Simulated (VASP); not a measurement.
# Si (P6_3/mmc) in VASP: notebook

One crystal, Si, is run at these levels: PBE; tasks: single point, relaxation of cell and atoms.

Everything below comes from runs of VASP 6.6.1. Logs are shortened: lines on timing, memory, paths and dates and some standing lists are left out, and cuts for length are marked.

### 1 The crystal as given

It takes space group P6_3/mmc (No. 194, hexagonal). Conventional cell: a = 2.384 Å, b = 2.384 Å, c = 4.038 Å, α = 90.00°, β = 90.00°, γ = 120.00°. Si (site symmetry -6m2) has 12 Si at 2.38 to 2.44 Å as nearest neighbours.

This isn't the form of Si at room conditions, which is diamond.

### 2 Single point, PBE

Contents of INCAR:

```
SYSTEM = Si
PREC = Accurate ; ENCUT = 520
EDIFF = 1E-7 ; ISMEAR = 0
SIGMA = 0.1 ; LREAL = .FALSE.
LASPH = .TRUE. ; NELM = 100
ALGO = Normal ; ISIF = 2
LWAVE = .FALSE. ; LCHARG = .FALSE.
GGA = PE ; NBANDS = 11
```

Contents of KPOINTS:

```
regular mesh
0
G
  27 27 14
  0 0 0
```

Contents of POSCAR:

```
Si
1.0
    2.3839538381      0.0000000000      0.0000000000
   -1.1919769190      2.0645645852      0.0000000000
    0.0000000000      0.0000000000      4.0382628589
Si
2
Direct
    0.3333333333      0.6666666667      0.2500000000
    0.6666666667      0.3333333333      0.7500000000
```

Potentials or basis: VASP PAW PBE potentials, release 64 (Si).

The run is started by

```
$ cat potpaw_PBE.64/Si/POTCAR > POTCAR
$ mpirun -np 1 vasp_std > vasp.out
```

OUTCAR:

```text
SYSTEM = Si
   PREC = Accurate
   ENCUT = 520
   EDIFF = 1E-7
   ISMEAR = 0
   LREAL = .FALSE.
   LASPH = .TRUE.
   NELM = 100
   ISIF = 2
   GGA = PE

 ion  position               nearest neighbor table
   1  0.333  0.667  0.250-   2 2.44   2 2.44   2 2.44   2 2.44   2 2.44   2 2.44
   2  0.667  0.333  0.750-   1 2.44   1 2.44   1 2.44   1 2.44   1 2.44   1 2.44

  LATTYP: Found a hexagonal cell.
 ALAT       =     2.3839538381
 C/A-ratio  =     1.6939350059

  Lattice vectors:

 A1 = (   2.3839538381,   0.0000000000,   0.0000000000)
 A2 = (  -1.1919769190,   2.0645645852,   0.0000000000)
 A3 = (   0.0000000000,   0.0000000000,   4.0382628589)

Analysis of symmetry for initial positions (statically):
=====================================================================
 Subroutine PRICEL returns:
 Original cell was already a primitive cell.

 Routine SETGRP: Setting up the symmetry group for a
 hexagonal supercell.

 Subroutine GETGRP returns: Found 24 space group operations
 (whereof 12 operations were pure point group operations)
 out of a pool of 24 trial point group operations.

The static configuration has the point symmetry D_3d.
 The point group associated with its full space group is D_6h.

Analysis of symmetry for dynamics (positions and initial velocities):
=====================================================================
 Subroutine PRICEL returns:
 Original cell was already a primitive cell.

 Routine SETGRP: Setting up the symmetry group for a
 hexagonal supercell.

 Subroutine GETGRP returns: Found 24 space group operations
 (whereof 12 operations were pure point group operations)
 out of a pool of 24 trial point group operations.

The dynamic configuration has the point symmetry D_3d.
 The point group associated with its full space group is D_6h.

 Subroutine INISYM returns: Found 24 space group operations
 (whereof 12 operations are pure point group operations),
 and found     1 'primitive' translations

----------------------------------------------------------------------------------------

                                     Primitive cell

  volume of cell :      19.8756

  direct lattice vectors                    reciprocal lattice vectors
     2.383953838  0.000000000  0.000000000     0.419471210  0.242181816  0.000000000
    -1.191976919  2.064564585  0.000000000     0.000000000  0.484363632  0.000000000
     0.000000000  0.000000000  4.038262859     0.000000000  0.000000000  0.247631230

  length of vectors
     2.383953838  2.383953838  4.038262859     0.484363632  0.484363632  0.247631230

  position of ions in fractional coordinates (direct lattice)
     0.333333333  0.666666667  0.250000000
     0.666666667  0.333333333  0.750000000

  ion indices of the primitive-cell ions
   primitive index   ion index
                 1           1
                 2           2

----------------------------------------------------------------------------------------

 KPOINTS: regular mesh

Automatic generation of k-mesh.
 Grid dimensions read from file:
 generate k-points for:   27   27   14

 Generating k-lattice:

  Cartesian coordinates                     Fractional coordinates (reciprocal lattice)
     0.015535971  0.008969697  0.000000000     0.037037037  0.000000000  0.000000000
     0.000000000  0.017939394  0.000000000     0.000000000  0.037037037  0.000000000
     0.000000000  0.000000000  0.017687945     0.000000000  0.000000000  0.071428571

  Length of vectors
     0.017939394  0.017939394  0.017687945

  Shift w.r.t. Gamma in fractional coordinates (k-lattice)
     0.000000000  0.000000000  0.000000000

 Subroutine IBZKPT returns following result:
 ===========================================

 Found    600 irreducible k-points:

 Following reciprocal coordinates:
            Coordinates               Weight
  0.000000  0.000000  0.000000      1.000000
  0.037037  0.000000  0.000000      6.000000
  0.074074  0.000000  0.000000      6.000000
  0.111111  0.000000  0.000000      6.000000
  0.148148 -0.000000  0.000000      6.000000
  0.185185  0.000000  0.000000      6.000000
[... 16 lines left out ...]
  0.333333  0.037037  0.000000     12.000000
  0.370370  0.037037  0.000000     12.000000
 [... further k-points ...]
   k-points           NKPTS =    600   k-points in BZ     NKDIM =    600   number of bands    NBANDS=     11
   number of dos      NEDOS =    301   number of ions     NIONS =      2
   total plane-waves  NPLWV =   9720
   dimension x,y,z NGX =    18 NGY =   18 NGZ =   30
   dimension x,y,z NGXF=    36 NGYF=   36 NGZF=   60
   ions per type =               2
   NGX,Y,Z   is equivalent  to a cutoff of  12.55, 12.55, 12.35 a.u.
   NGXF,Y,Z  is equivalent  to a cutoff of  25.10, 25.10, 24.70 a.u.
 SYSTEM =  Si
   PREC   = accura    normal or accurate (medium, high low for compatibility)
   ISTART =      0    job   : 0-new  1-cont  2-samecut
   ICHARG =      2    charge: 1-file 2-atom 10-const
   ISPIN  =      1    spin polarized calculation?
   LNONCOLLINEAR =      F non collinear calculations
   LSORBIT =      F    spin-orbit coupling
   LASPH  =      T    aspherical Exc in radial PAW
   ENCUT  =  520.0 eV  38.22 Ry    6.18 a.u.   4.43  4.43  7.51*2*pi/ulx,y,z
   NELM   =    100;   NELMIN=  2; NELMDL= -5     # of ELM steps
   EDIFF  = 0.1E-06   stopping-criterion for ELM
   LREAL  =      F    real-space projection
   EDIFFG = 0.1E-05   stopping-criterion for IOM
   NSW    =      0    number of steps for IOM
   IBRION =     -1    ionic relax: 0-MD 1-quasi-New 2-CG
   NFREE  =      0    steps in history (QN), initial steepest desc. (CG)
   ISIF   =      2    stress and relaxation
   ISYM   =      2    0-nonsym 1-usesym 2-fastsym
   POTIM  = 0.5000    time-step for ionic-motion
   TEBEG  =    0.0;   TEEND  =   0.0 temperature during run
   PSTRESS=    0.0 pullay stress
   NELECT =       8.0000    total number of electrons
   NUPDOWN=      -1.0000    fix difference up-down
   EMIN   =  10.00;   EMAX   =-10.00  energy-range for DOS
   EFERMI =   0.00;   METHOD = LEGACY
   ISMEAR =     0;   SIGMA  =   0.10  broadening in eV -4-tet -1-fermi 0-gaus
   EFERMI_NEDOS =   21; number of points for ismear=-14 and -15
   IALGO  =     38    algorithm
   IMIX   =      4    mixing-type and parameters
     AMIX     =   0.40;   BMIX     =  1.00
     AMIX_MAG =   1.60;   BMIX_MAG =  1.00
  volume/ion in A,a.u.               =       9.94        67.06
  Fermi-wavevector in a.u.,A,eV,Ry     =   1.208735  2.284178 19.878669  1.461041
  Thomas-Fermi vector in A             =   2.344334
   LORBIT       =      0    0 simple, 1 ext, 2 COOP (PROOUT), +10 PAW based schemes
   GGA     = PE    functional components
   LHFCALC =     F    Hartree Fock is set to
   AEXX    =    0.0000 exact exchange contribution
   IVDW    =     0    specifies the selected vdW correction
   LEPSILON=     F    determine dielectric tensor
   LRPA    =     F    only Hartree local field effects (RPA)
 non-spin polarized calculation
 Gauss-broadening in eV      SIGMA  =   0.10
  energy-cutoff  :      520.00
  volume of cell :       19.88
 maximum number of plane-waves:       555
 NGX is ok and might be reduce to    18
   NGX =  9   NGY =  9   NGZ = 15

 number of electron       8.0000000 magnetization

 Free energy of the ion-electron system (eV)
  ---------------------------------------------------
  ext. energy  EPLUGINS =         0.00000000
  ---------------------------------------------------
  free energy    TOTEN  =        -8.38788799 eV

  energy without entropy =       -8.38515109  energy(sigma->0) =       -8.38651954

 E-fermi :  15.8408     XC(G=0): -12.7787

 val. band max:       15.8380889975   @ k =   0.2963   0.0370   0.3571
 cond. band min:      15.8419172559   @ k =   0.2593   0.2222   0.4286
 fundamental gap:      0.0038282584
 Fermi energy:        15.8407573106

 k-point     1 :       0.0000    0.0000    0.0000
  band No.  band energies     occupation
      1      -2.4700      2.00000
      2       6.0246      2.00000
      3       6.3902      2.00000
      4      28.0269      0.00000
      5      28.0269      0.00000
      6      28.0547      0.00000
      7      28.1000      0.00000
      8      28.1000      0.00000
      9      31.1019      0.00000
     10      33.0483      0.00000
     11      34.1636      0.00000

 k-point     2 :       0.0370    0.0000    0.0000
  band No.  band energies     occupation
      1      -2.4233      2.00000
      2       6.0680      2.00000
      3       6.4349      2.00000
      4      26.5282      0.00000
      5      27.0708      0.00000
      6      27.8983      0.00000
      7      29.0237      0.00000
      8      29.1200      0.00000
      9      31.1188      0.00000
     10      33.3530      0.00000
     11      33.7402      0.00000

 k-point     3 :       0.0741    0.0000    0.0000
  band No.  band energies     occupation
      1      -2.2834      2.00000
      2       6.1980      2.00000
      3       6.5686      2.00000
      4      24.7191      0.00000
      5      26.1517      0.00000
      6      27.4744      0.00000
      7      29.3131      0.00000
      8      30.2084      0.00000
      9      31.1179      0.00000
     10      32.4311      0.00000
     11      32.6244      0.00000

 k-point     4 :       0.1111    0.0000    0.0000
  band No.  band energies     occupation
      1      -2.0505      2.00000
      2       6.4147      2.00000
      3       6.7904      2.00000
      4      22.8320      0.00000
      5      25.3080      0.00000
      6      26.8181      0.00000
      7      29.0874      0.00000
      8      30.4239      0.00000
      9      31.1484      0.00000
     10      31.5611      0.00000
     11      31.7137      0.00000

 k-point     5 :       0.1481   -0.0000    0.0000
  band No.  band energies     occupation
      1      -1.7250      2.00000
      2       6.7180      2.00000
      3       7.0986      2.00000
      4      20.9484      0.00000
      5      24.5411      0.00000
      6      25.9776      0.00000
      7      28.3953      0.00000
      8      28.7384      0.00000
      9      31.1292      0.00000
     10      31.2563      0.00000
     11      31.7822      0.00000
[... 211 lines left out ...]
 k-point    21 :       0.2593    0.0370    0.0000
  band No.  band energies     occupation
      1       0.1672      2.00000
      2       8.4952      2.00000
      3       8.8173      2.00000
      4      14.8385      2.00000
      5      21.0622      0.00000
      6      22.6077      0.00000
      7      22.8670      0.00000
      8      26.0592      0.00000
      9      29.0159      0.00000
     10      29.3339      0.00000
     11      31.6255      0.00000

 k-point    22 :       0.2963    0.0370    0.0000
  band No.  band energies     occupation
      1       0.8991      2.00000
      2       9.1881      2.00000
      3       9.3949      2.00000
      4      13.3237      2.00000
      5      20.1987      0.00000
      6      20.9832      0.00000
      7      21.9276      0.00000
      8      25.5771      0.00000
      9      28.6845      0.00000
     10      28.8488      0.00000
     11      31.6178      0.00000

 k-point    23 :       0.3333    0.0370    0.0000
  band No.  band energies     occupation
      1       1.7178      2.00000
      2       9.7874      2.00000
      3       9.9664      2.00000
      4      12.1450      2.00000
      5      19.1432      0.00000
      6      19.4363      0.00000
      7      21.2887      0.00000
      8      25.1812      0.00000
      9      28.4076      0.00000
     10      28.4498      0.00000
     11      31.5754      0.00000

 k-point    24 :       0.3704    0.0370    0.0000
  band No.  band energies     occupation
      1       2.6216      2.00000
      2       9.3575      2.00000
      3      10.8279      2.00000
      4      11.9368      2.00000
      5      17.9734      0.00000
      6      17.9889      0.00000
      7      20.8753      0.00000
      8      24.8719      0.00000
      9      28.1384      0.00000
     10      28.1892      0.00000
     11      31.5157      0.00000

 [... further k-points ...]
[... 5 lines left out ...]
  --------------------------------------------------------------------------------------
  -------------------------------------------------------------------------------------
  Total        9.2470450      9.2470450      9.2647985      0.0000000      0.0000000     -0.0000000
  in kB      745.4056011    745.4056011    746.8367133      0.0000000      0.0000000     -0.0000000
  external PRESSURE =     745.8826385 kB  Pullay stress =       0.0000000 kB

 VOLUME and BASIS-vectors are now :
 -----------------------------------------------------------------------------
  energy-cutoff  :      520.00
  volume of cell :       19.88
      direct lattice vectors                 reciprocal lattice vectors
     2.383953838  0.000000000  0.000000000     0.419471210  0.242181816  0.000000000
    -1.191976919  2.064564585  0.000000000     0.000000000  0.484363632  0.000000000
     0.000000000  0.000000000  4.038262859     0.000000000  0.000000000  0.247631230

 POSITION                                       TOTAL-FORCE (eV/Angst)
 -----------------------------------------------------------------------------------
     -0.00000      1.37638      1.00957         0.000000      0.000000      0.000000
      1.19198      0.68819      3.02870        -0.000000     -0.000000      0.000000
 -----------------------------------------------------------------------------------
    total drift:                                0.000000     -0.000000      0.000000

  FREE ENERGIE OF THE ION-ELECTRON SYSTEM (eV)
  ---------------------------------------------------
  free  energy   TOTEN  =        -8.3878879940 eV

  energy  without entropy=       -8.3851510922  energy(sigma->0) =       -8.38651954
```

Wall time 56 s (1 thread of Intel Xeon Platinum 8488C (Sapphire Rapids), shared host); peak memory 0.2 GiB.

Results:

| Quantity | Value |
| --- | --- |
| Free energy | -8.3879 eV |
| Pressure | 74.6 GPa |
| Band gap on the k mesh | none (metal or under the smearing width) |

Levels at points of the mesh, in eV from the Fermi level:
```
           k point  band 2  band 3  band 4  band 5  band 6  band 7
(0.00, 0.00, 0.00)   -9.82   -9.45   12.19   12.19   12.21   12.26
(0.00, 0.00, 0.50)  -16.10    0.67    0.67   13.27   13.27   13.27
```

Caveat: the pressure on the cell as given is tens of GPa.

(Continued in part 2 of 2.)
